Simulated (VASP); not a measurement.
## VASP inputs for CaHCl (strained measured structure)

INCAR

```
NSW = 0
METAGGA = R2SCAN
LREAL = .FALSE.
EDIFF = 1E-7
PREC = Accurate
ENCUT = 520
SIGMA = 0.01
IBRION = -1
ISMEAR = 0
LWAVE = .FALSE.
NELM = 120
LCHARG = .TRUE.
ISIF = 2
LASPH = .TRUE.
NBANDS = 27
LELF = .TRUE.
ALGO = Normal
```

KPOINTS

```
KPOINTS created by Atomic Simulation Environment
0
Gamma
6 6 4
0 0 0
```

KPOINTS_OPT

```
special points
7
Reciprocal
0.0000000000 0.0000000000 0.0000000000 1
0.0000000000 0.5000000000 0.0000000000 1
0.5000000000 0.5000000000 0.0000000000 1
0.0000000000 0.0000000000 0.5000000000 1
0.0000000000 0.5000000000 0.5000000000 1
0.5000000000 0.5000000000 0.5000000000 1
-0.1093750000 0.1093750000 -0.5000000000 1
```

POSCAR

```
Ca H  Cl
 1.0000000000000000
     3.5980030743999998    0.0000000000000000    0.0000000000000000
     0.0000000000000000    3.5980030743999998    0.0000000000000000
     0.0000000000000000    0.0000000000000000    6.4475242274999998
 Ca  H   Cl
   2   2   2
Cartesian
 -0.0000000000000000  1.7990015371999999  1.2609737212449994
  1.7990015371999999 -0.0000000000000000  5.1865505062550010
  0.0000000000000000  0.0000000000000000  0.0000000000000000
  1.7990015371999999  1.7990015371999999  0.0000000000000000
  0.0000000000000000  1.7990015371999999  4.1758229580836153
  1.7990015371999999 -0.0000000000000000  2.2717012694163823
```

VASP ran with the recommended PBE PAW datasets (36 valence electrons in the cell).

Q: Predict the results.

A: gap between bands v and c 4.12 eV; least direct gap 4.15 eV; pressure 13.3 GPa; largest force 0.01 eV/Å.

Band v is the last that the valence electrons fill when counted band by band, and c is the next. Levels in eV from the top of v:

| point | v−1 | v | c | c+1 |
| --- | --- | --- | --- | --- |
| Γ | -1.48 | -0.08 | 4.72 | 5.67 |
| X | -0.28 | -0.28 | 5.74 | 5.74 |
| M | -1.03 | -1.03 | 5.41 | 5.41 |
| Z | -0.14 | -0.03 | 4.12 | 6.50 |
| R | -0.79 | -0.79 | 6.06 | 6.06 |
| A | -0.88 | -0.88 | 6.73 | 6.73 |

The r2SCAN single point behind this (6 atoms in its input) took 2.9 min (wall time) on one MPI rank of Intel Xeon Platinum 8488C. Launch command: `mpirun -np 1 vasp_std`. The host was shared with other jobs, which can slow a run.
